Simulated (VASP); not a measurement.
# Mn2Ga5 (P4/mbm) in VASP: single point with r2SCAN

Aim: the single point of Mn2Ga5 with r2SCAN.

Program: VASP 6.6.1. These are calculated values, not measurements. Logs are shortened: lines on timing, memory, paths and dates and some standing lists are left out, and cuts for length are marked.

## Step 1: The cell of the first run

The structure is tetragonal, space group P4/mbm (No. 127). The conventional cell has a = 8.859 Å, b = 8.859 Å, c = 2.709 Å, α = 90.00°, β = 90.00°, γ = 90.00°. Within 3.4 Å of Mn (site symmetry m2m) lie 10 Ga at 2.61 to 2.74 Å and 2 Mn at 2.71 Å. Ga (site symmetry mmm) has 4 Mn at 2.61 Å and 6 Ga at 2.68 to 2.71 Å within 3.4 Å. Ga (site symmetry m) has 4 Mn at 2.67 to 2.74 Å and 6 Ga at 2.68 to 2.91 Å within 3.5 Å.

## Step 2: Single point, r2SCAN

POSCAR

```
Mn2Ga5
1.0
    8.8590000000      0.0000000000      0.0000000000
    0.0000000000      8.8590000000      0.0000000000
    0.0000000000      0.0000000000      2.7094000000
Mn Ga
4 10
Direct
    0.6782000000      0.1782000000      0.5000000000
    0.8218000000      0.6782000000      0.5000000000
    0.3218000000      0.8218000000      0.5000000000
    0.1782000000      0.3218000000      0.5000000000
    0.5000000000      0.0000000000      0.0000000000
    0.0000000000      0.5000000000      0.0000000000
    0.2046000000      0.0635000000      0.0000000000
    0.9365000000      0.2046000000      0.0000000000
    0.7954000000      0.9365000000      0.0000000000
    0.0635000000      0.7954000000      0.0000000000
    0.7046000000      0.4365000000      0.0000000000
    0.4365000000      0.2954000000      0.0000000000
    0.2954000000      0.5635000000      0.0000000000
    0.5635000000      0.7046000000      0.0000000000
```

INCAR.step1

```
PREC = Accurate
ENCUT = 550
ISMEAR = -1
SIGMA = 0.05
LREAL = False
LASPH = True
NELM = 120
NBANDS = 104
GGA = PE
ALGO = Normal
EDIFF = 1E-5
LWAVE = True
LCHARG = False
GGA_COMPAT = False
KPAR = 4
```

INCAR.step2

```
PREC = Accurate
ENCUT = 550
EDIFF = 1E-6
ISMEAR = -1
SIGMA = 0.05
LREAL = False
LASPH = True
NELM = 120
ALGO = Normal
ISIF = 2
LWAVE = False
LCHARG = False
METAGGA = R2SCAN
LMIXTAU = True
NBANDS = 104
ISTART = 1
GGA_COMPAT = False
KPAR = 4
```

KPOINTS

```
regular mesh
0
Gamma
  4 4 10
```

Potentials or basis: VASP PAW PBE potentials, release 64 (Mn_pv, Ga_d).

Command:

```bash
$ cat potpaw_PBE.64/Mn_pv/POTCAR potpaw_PBE.64/Ga_d/POTCAR > POTCAR
$ cp INCAR.step1 INCAR
$ mpirun -np 4 vasp_std > vasp.out
$ cp INCAR.step2 INCAR
$ mpirun -np 4 vasp_std > vasp.out
```

OUTCAR:

```text
PREC = Accurate
   ENCUT = 550
   EDIFF = 1E-6
   ISMEAR = -1
   LREAL = False
   LASPH = True
   NELM = 120
   ISIF = 2
   METAGGA = R2SCAN
   ISTART = 1

 ion  position               nearest neighbor table
   1  0.678  0.178  0.500-   5 2.61   5 2.61  11 2.67   8 2.67   8 2.67  11 2.67  12 2.74   9 2.74
                             9 2.74  12 2.74
   2  0.822  0.678  0.500-   6 2.61   6 2.61  14 2.67   9 2.67   9 2.67  14 2.67  10 2.74  10 2.74
                            11 2.74  11 2.74
   3  0.322  0.822  0.500-   5 2.61   5 2.61  13 2.67  10 2.67  10 2.67  13 2.67   7 2.74  14 2.74
                             7 2.74  14 2.74
   4  0.178  0.322  0.500-   6 2.61   6 2.61  12 2.67   7 2.67   7 2.67  12 2.67  13 2.74   8 2.74
                             8 2.74  13 2.74
   5  0.500  0.000  0.000-   1 2.61   3 2.61   1 2.61   3 2.61  12 2.68  14 2.68   7 2.68   9 2.68
[... 15 lines left out ...]
  13  0.295  0.563  0.000-   3 2.67   3 2.67   6 2.68  14 2.68  12 2.68   4 2.74   4 2.74  10 2.91

  14  0.563  0.705  0.000-   2 2.67   2 2.67   5 2.68  13 2.68  11 2.68   3 2.74   3 2.74   9 2.91

  LATTYP: Found a simple tetragonal cell.
 ALAT       =     8.8590000000
 C/A-ratio  =     0.3058358731

  Lattice vectors:

 A1 = (   8.8590000000,   0.0000000000,   0.0000000000)
 A2 = (   0.0000000000,   8.8590000000,   0.0000000000)
 A3 = (   0.0000000000,   0.0000000000,   2.7094000000)

Analysis of symmetry for initial positions (statically):
=====================================================================
 Subroutine PRICEL returns:
 Original cell was already a primitive cell.

 Routine SETGRP: Setting up the symmetry group for a
 simple tetragonal supercell.

 Subroutine GETGRP returns: Found 16 space group operations
 (whereof  8 operations were pure point group operations)
 out of a pool of 16 trial point group operations.

The static configuration has the point symmetry C_4h.
 The point group associated with its full space group is D_4h.

Analysis of symmetry for dynamics (positions and initial velocities):
=====================================================================
 Subroutine PRICEL returns:
 Original cell was already a primitive cell.

 Routine SETGRP: Setting up the symmetry group for a
 simple tetragonal supercell.

 Subroutine GETGRP returns: Found 16 space group operations
[... 141 lines left out ...]
   EMIN   =  10.00;   EMAX   =-10.00  energy-range for DOS
   EFERMI =   0.00;   METHOD = LEGACY
   ISMEAR =    -1;   SIGMA  =   0.05  broadening in eV -4-tet -1-fermi 0-gaus
   EFERMI_NEDOS =   21; number of points for ismear=-14 and -15
   IALGO  =     38    algorithm
   IMIX   =      4    mixing-type and parameters
     AMIX     =   0.40;   BMIX     =  1.00
     AMIX_MAG =   1.60;   BMIX_MAG =  1.00
  volume/ion in A,a.u.               =      15.19       102.50
  Fermi-wavevector in a.u.,A,eV,Ry     =   1.554358  2.937311 32.872077  2.416030
  Thomas-Fermi vector in A             =   2.658456
   LORBIT       =      0    0 simple, 1 ext, 2 COOP (PROOUT), +10 PAW based schemes
   METAGGA = R2SCAN    functional components
   LHFCALC =     F    Hartree Fock is set to
   AEXX    =    0.0000 exact exchange contribution
   IVDW    =     0    specifies the selected vdW correction
   LEPSILON=     F    determine dielectric tensor
   LRPA    =     F    only Hartree local field effects (RPA)
 non-spin polarized calculation
  energy-cutoff  :      550.00
  volume of cell :      212.64
 maximum number of plane-waves:      6272
 NGX is ok and might be reduce to    70
   NGX = 33   NGY = 33   NGZ = 11

 number of electron     182.0000102 magnetization

 Free energy of the ion-electron system (eV)
  ---------------------------------------------------
  ext. energy  EPLUGINS =         0.00000000
  ---------------------------------------------------
  free energy    TOTEN  =      -171.53814152 eV

  energy without entropy =     -171.39685901  energy(sigma->0) =     -171.46750026

 E-fermi :   7.2195     XC(G=0): -13.2890

 val. band max:        7.2187696461   @ k =   0.5000   0.5000   0.1000
 cond. band min:       7.2202653004   @ k =   0.2500   0.2500   0.1000
 fundamental gap:      0.0014956544
 Fermi energy:         7.2195430509

 k-point     1 :       0.0000    0.0000    0.0000
  band No.  band energies     occupation
      1     -42.4466      2.00000
      2     -42.4466      2.00000
      3     -42.4466      2.00000
      4     -42.4466      2.00000
      5     -42.3525      2.00000
      6     -42.3524      2.00000
[... 2533 lines left out ...]
    102       9.2477      0.00000
    103      11.0955      0.00000

 [... further k-points ...]

 [bands above 103 left out]

------------------------ aborting loop because EDIFF is reached ----------------------------------------

  FORCE on cell =-STRESS in cart. coord.  units (eV):
  Direction    XX          YY          ZZ          XY          YZ          ZX
  --------------------------------------------------------------------------------------
  -------------------------------------------------------------------------------------
  Total      -13.5048046    -13.5048046    -16.3096678      0.0000000      0.0000000     -0.0000000
  in kB     -101.7551404   -101.7551404   -122.8890448      0.0000000      0.0000000     -0.0000000
  external PRESSURE =    -108.7997752 kB  Pullay stress =       0.0000000 kB

 VOLUME and BASIS-vectors are now :
 -----------------------------------------------------------------------------
  energy-cutoff  :      550.00
  volume of cell :      212.64
      direct lattice vectors                 reciprocal lattice vectors
     8.859000000  0.000000000  0.000000000     0.112879558  0.000000000  0.000000000
     0.000000000  8.859000000  0.000000000     0.000000000  0.112879558  0.000000000
     0.000000000  0.000000000  2.709400000     0.000000000  0.000000000  0.369085406

 POSITION                                       TOTAL-FORCE (eV/Angst)
 -----------------------------------------------------------------------------------
      6.00817      1.57867      1.35470        -0.134484     -0.134484      0.000000
      7.28033      6.00817      1.35470         0.134484     -0.134484     -0.000000
      2.85083      7.28033      1.35470         0.134484      0.134484     -0.000000
      1.57867      2.85083      1.35470        -0.134484      0.134484      0.000000
      4.42950      0.00000      0.00000        -0.000000     -0.000000     -0.000000
      0.00000      4.42950      0.00000        -0.000000     -0.000000     -0.000000
      1.81255      0.56255      0.00000        -0.086405     -0.018977     -0.000000
      8.29645      1.81255      0.00000         0.018977     -0.086405      0.000000
      7.04645      8.29645      0.00000         0.086405      0.018977     -0.000000
      0.56255      7.04645      0.00000        -0.018977      0.086405     -0.000000
      6.24205      3.86695      0.00000        -0.086405      0.018977     -0.000000
      3.86695      2.61695      0.00000         0.018977      0.086405      0.000000
      2.61695      4.99205      0.00000         0.086405     -0.018977      0.000000
      4.99205      6.24205      0.00000        -0.018977     -0.086405     -0.000000
 -----------------------------------------------------------------------------------
    total drift:                                0.000000      0.000000     -0.000000

  FREE ENERGIE OF THE ION-ELECTRON SYSTEM (eV)
  ---------------------------------------------------
  free  energy   TOTEN  =      -171.5381415211 eV

  energy  without entropy=     -171.3968590067  energy(sigma->0) =     -171.46750026
```

OUTCAR.step1:

```text
PREC = Accurate
   ENCUT = 550
   ISMEAR = -1
   LREAL = False
   LASPH = True
   NELM = 120
[... 2829 lines left out ...]
      3.86695      2.61695      0.00000         0.001982      0.079434     -0.000000
      2.61695      4.99205      0.00000         0.079434     -0.001982     -0.000000
      4.99205      6.24205      0.00000        -0.001982     -0.079434      0.000000
 -----------------------------------------------------------------------------------
    total drift:                                0.000000      0.000000     -0.000000

  FREE ENERGIE OF THE ION-ELECTRON SYSTEM (eV)
  ---------------------------------------------------
  free  energy   TOTEN  =       -65.0100085003 eV

  energy  without entropy=      -64.8542276514  energy(sigma->0) =      -64.93211808
```

Wall time 9.8 min (4 MPI ranks of Intel Xeon Platinum 8488C (Sapphire Rapids), shared host); peak memory 0.79 GiB.

Results:

```
Free energy            : -171.5381 eV
Pressure               : -10.9 GPa
Largest force          : 0.190 eV/Å
Band gap on the k mesh : zero (bands 91 and 92 overlap by 0.51 eV)
```

Forces on the atoms (eV/Å):
```
Mn  -0.134 -0.134  0.000
Mn   0.134 -0.134  0.000
Mn   0.134  0.134  0.000
Mn  -0.134  0.134  0.000
Ga   0.000  0.000  0.000
Ga   0.000  0.000  0.000
Ga  -0.086 -0.019  0.000
Ga   0.019 -0.086  0.000
Ga   0.086  0.019  0.000
Ga  -0.019  0.086  0.000
Ga  -0.086  0.019  0.000
Ga   0.019  0.086  0.000
Ga   0.086 -0.019  0.000
Ga  -0.019 -0.086  0.000
```

Caveat: the cell stands under tension; the PAW data sets were made with another functional, which shifts forces and pressure a little; the run has no spin polarisation. Spin polarisation is off, so any magnetic state and its effect on volume and gap are missing.
